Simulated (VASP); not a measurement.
# SiC2N4 (Pn-3m) in VASP: notebook, part 2 of 2

VASP 6.6.1.

### 5 Relaxation of the atoms, PBEsol (18.64 Å³/atom)

This run uses another cell than the first one, of 18.64 Å³/atom.

INCAR reads:

```
PREC = Accurate ; ENCUT = 520
EDIFF = 1E-7 ; ISMEAR = 0
SIGMA = 0.02 ; LREAL = False
LASPH = True ; NELM = 80
ALGO = Normal ; ISIF = 2
LWAVE = False ; LCHARG = False
GGA = PS ; IBRION = 2
NSW = 50 ; EDIFFG = -0.01
```

KPOINTS reads:

```
regular mesh
0
Gamma
  4 4 4
```

POSCAR reads:

```
SiC2N4
1.0
    6.3908307240      0.0000000000      0.0000000000
    0.0000000000      6.3908307240      0.0000000000
    0.0000000000      0.0000000000      6.3908307240
Si C N
2 4 8
Direct
    0.5000000000      0.5000000000      0.5000000000
    0.0000000000      0.0000000000      0.0000000000
    0.7500000000      0.2500000000      0.2500000000
    0.2500000000      0.2500000000      0.7500000000
    0.7500000000      0.7500000000      0.7500000000
    0.2500000000      0.7500000000      0.2500000000
    0.1444315980      0.8555684020      0.1444315980
    0.6444315980      0.6444315980      0.6444315980
    0.8555684020      0.8555684020      0.8555684020
    0.3555684020      0.6444315980      0.3555684020
    0.3555684020      0.3555684020      0.6444315980
    0.6444315980      0.3555684020      0.3555684020
    0.1444315980      0.1444315980      0.8555684020
    0.8555684020      0.1444315980      0.1444315980
```

On the command line:

```sh
$ cat potpaw_PBE.64/Si/POTCAR potpaw_PBE.64/C/POTCAR potpaw_PBE.64/N/POTCAR > POTCAR
$ mpirun -np 1 vasp_std > vasp.out
```

Wall time 8.7 min (1 thread of Oxide Virtual Turin-like, shared host); peak memory 0.34 GiB.

It converged, with:

- Free energy: -119.9599 eV
- Energy gained by relaxing: 1.3 meV/atom
- Ionic steps: 3
- Pressure after relaxing: 17.7 GPa
- Band gap on the k mesh: 4.44 eV

Forces in eV/Å, atoms in the order of the input:
```
Si   0.000  0.000  0.000
Si   0.000  0.000  0.000
C    0.000  0.000  0.000
C    0.000  0.000  0.000
C    0.000  0.000  0.000
C    0.000  0.000  0.000
N    0.002 -0.002  0.002
N    0.002  0.002  0.002
N   -0.002 -0.002 -0.002
N   -0.002  0.002 -0.002
N   -0.002 -0.002  0.002
N    0.002 -0.002 -0.002
N    0.002  0.002 -0.002
N   -0.002  0.002  0.002
```

The path:
| step | energy change (eV) | largest force (eV/Å) | pressure (GPa) |
| --- | --- | --- | --- |
| 1 | 0.0000 | 0.8961 | 18.17 |
| 2 | 0.9810 | 6.4289 | 15.06 |
| 3 | -0.0179 | 0.0027 | 17.66 |

Final structure:
```
CELL_PARAMETERS angstrom
6.39083 0.00000 0.00000
0.00000 6.39083 0.00000
0.00000 0.00000 6.39083
ATOMIC_POSITIONS crystal
Si 0.50000 0.50000 0.50000
Si 0.00000 0.00000 0.00000
C 0.75000 0.25000 0.25000
C 0.25000 0.25000 0.75000
C 0.75000 0.75000 0.75000
C 0.25000 0.75000 0.25000
N 0.14398 0.85602 0.14398
N 0.64398 0.64398 0.64398
N 0.85602 0.85602 0.85602
N 0.35602 0.64398 0.35602
N 0.35602 0.35602 0.64398
N 0.64398 0.35602 0.35602
N 0.14398 0.14398 0.85602
N 0.85602 0.14398 0.14398
```

Levels at points of the mesh, in eV from the valence-band top:
```csv
k point,band 29,band 30,band 31,band 32,band 33,band 34,band 35,band 36
"(0.00, 0.00, 0.00)",-1.88,0.00,0.00,0.00,4.44,4.62,4.62,4.62
"(0.50, 0.00, 0.00)",-0.96,-0.96,-0.57,-0.57,4.93,4.93,5.34,5.34
"(0.50, 0.50, 0.00)",-0.99,-0.99,-0.59,-0.59,5.00,5.00,5.21,5.21
"(0.50, 0.50, 0.50)",-1.90,-0.03,-0.03,-0.03,4.49,4.49,4.49,5.59
```

Caveat: the PAW data sets were made with another functional, which shifts forces and pressure a little. A k mesh can miss the band edges.

### 6 Relaxation of the atoms, PBEsol (20.55 Å³/atom)

This run uses another cell than the first one, of 20.55 Å³/atom.

INCAR reads:

```
PREC     = Accurate       # precision mode
ENCUT    = 520            # plane-wave cutoff, eV
EDIFF    = 1E-6           # SCF threshold, eV
ISMEAR   = 0              # smearing method
SIGMA    = 0.02           # smearing width, eV
LREAL    = False          # projectors in reciprocal space
LASPH    = True           # aspherical terms in the spheres
NELM     = 80             # most SCF steps
ALGO     = Normal         # electronic algorithm
ISIF     = 2              # what is computed and relaxed
LWAVE    = False          # write WAVECAR
LCHARG   = False          # write CHGCAR
GGA      = PS             # functional
IBRION   = 2              # ionic algorithm
NSW      = 50             # ionic steps
EDIFFG   = -0.01          # ionic threshold
```

KPOINTS reads:

```
Automatic mesh
0
Gamma
  4 4 4
```

POSCAR reads:

```
SiC2N4
1.0
    6.6016678283      0.0000000000      0.0000000000
    0.0000000000      6.6016678283      0.0000000000
    0.0000000000      0.0000000000      6.6016678283
Si C N
2 4 8
Direct
    0.5000000000      0.5000000000      0.5000000000
    0.0000000000      0.0000000000      0.0000000000
    0.7500000000      0.2500000000      0.2500000000
    0.2500000000      0.2500000000      0.7500000000
    0.7500000000      0.7500000000      0.7500000000
    0.2500000000      0.7500000000      0.2500000000
    0.1455236464      0.8544763536      0.1455236464
    0.6455236464      0.6455236464      0.6455236464
    0.8544763536      0.8544763536      0.8544763536
    0.3544763536      0.6455236464      0.3544763536
    0.3544763536      0.3544763536      0.6455236464
    0.6455236464      0.3544763536      0.3544763536
    0.1455236464      0.1455236464      0.8544763536
    0.8544763536      0.1455236464      0.1455236464
```

Potentials or basis: VASP PAW PBE potentials, release 64 (Si, C, N).

On the command line:

```sh
$ cat potpaw_PBE.64/Si/POTCAR potpaw_PBE.64/C/POTCAR potpaw_PBE.64/N/POTCAR > POTCAR
$ mpirun -np 1 vasp_std > vasp.out
```

Run time: 4.4 min. Hardware: 1 thread of Oxide Virtual Turin-like, shared host; peak memory 0.37 GiB.

The run converged. Its results:

```
Free energy               : -121.6554 eV
Energy gained by relaxing : 1.2 meV/atom
Ionic steps               : 3
Pressure after relaxing   : 3.5 GPa
Band gap on the k mesh    : 4.28 eV (least direct gap 4.29 eV)
```

The path:
| step | energy change (eV) | largest force (eV/Å) | pressure (GPa) |
| --- | --- | --- | --- |
| 1 | 0.0000 | 0.7810 | 4.01 |
| 2 | 0.5674 | 4.4429 | 1.28 |
| 3 | -0.0167 | 0.0005 | 3.52 |

Final structure:
```
Si C N
1.0
     6.60167    0.00000    0.00000
     0.00000    6.60167    0.00000
     0.00000    0.00000    6.60167
Si C N
2 4 8
Direct
  0.50000 0.50000 0.50000
  0.00000 0.00000 0.00000
  0.75000 0.25000 0.25000
  0.25000 0.25000 0.75000
  0.75000 0.75000 0.75000
  0.25000 0.75000 0.25000
  0.14505 0.85495 0.14505
  0.64505 0.64505 0.64505
  0.85495 0.85495 0.85495
  0.35495 0.64505 0.35495
  0.35495 0.35495 0.64505
  0.64505 0.35495 0.35495
  0.14505 0.14505 0.85495
  0.85495 0.14505 0.14505
```

Levels at points of the mesh, in eV from the valence-band top:
| k point | band 29 | band 30 | band 31 | band 32 | band 33 | band 34 | band 35 | band 36 |
| --- | --- | --- | --- | --- | --- | --- | --- | --- |
| (0.00, 0.00, 0.00) | -1.61 | 0.00 | 0.00 | 0.00 | 4.43 | 4.43 | 4.43 | 4.56 |
| (0.50, 0.00, 0.00) | -0.82 | -0.82 | -0.51 | -0.51 | 4.77 | 4.77 | 5.06 | 5.06 |
| (0.50, 0.50, 0.00) | -0.85 | -0.85 | -0.52 | -0.52 | 4.82 | 4.82 | 4.95 | 4.95 |
| (0.50, 0.50, 0.50) | -1.63 | -0.02 | -0.02 | -0.02 | 4.32 | 4.32 | 4.32 | 5.44 |

Caveat: the PAW data sets were made with another functional, which shifts forces and pressure a little.

### 7 Summary

| task | cell | gap on the mesh (eV) | pressure (GPa) | largest force (eV/Å) |
| --- | --- | --- | --- | --- |
| single point | a = 6.669 Å, 14 atoms, atomic positions A | 4.23 | 0.1 | 0.14 |
| single point | a = 6.684 Å, 14 atoms, atomic positions A | 4.21 | -0.7 | 0.02 |
| relaxation of the atoms | atoms relaxed from a = 6.391 Å, 14 atoms, atomic positions B | 4.44 | 17.7 | - |
| relaxation of the atoms | atoms relaxed from a = 6.602 Å, 14 atoms, atomic positions A | 4.28 | 3.5 | - |

Alike in all rows: level PBEsol; potentials or basis VASP PAW PBE potentials, release 64 (Si, C, N); no spin polarisation; k mesh 4 × 4 × 4; cutoff (eV) 520; smearing gaussian 0.02 eV.

Caveats: the PAW data sets were made with another functional, which shifts forces and pressure a little.

Total energies depend on the potentials used, so only differences within one code and one set of settings carry meaning.
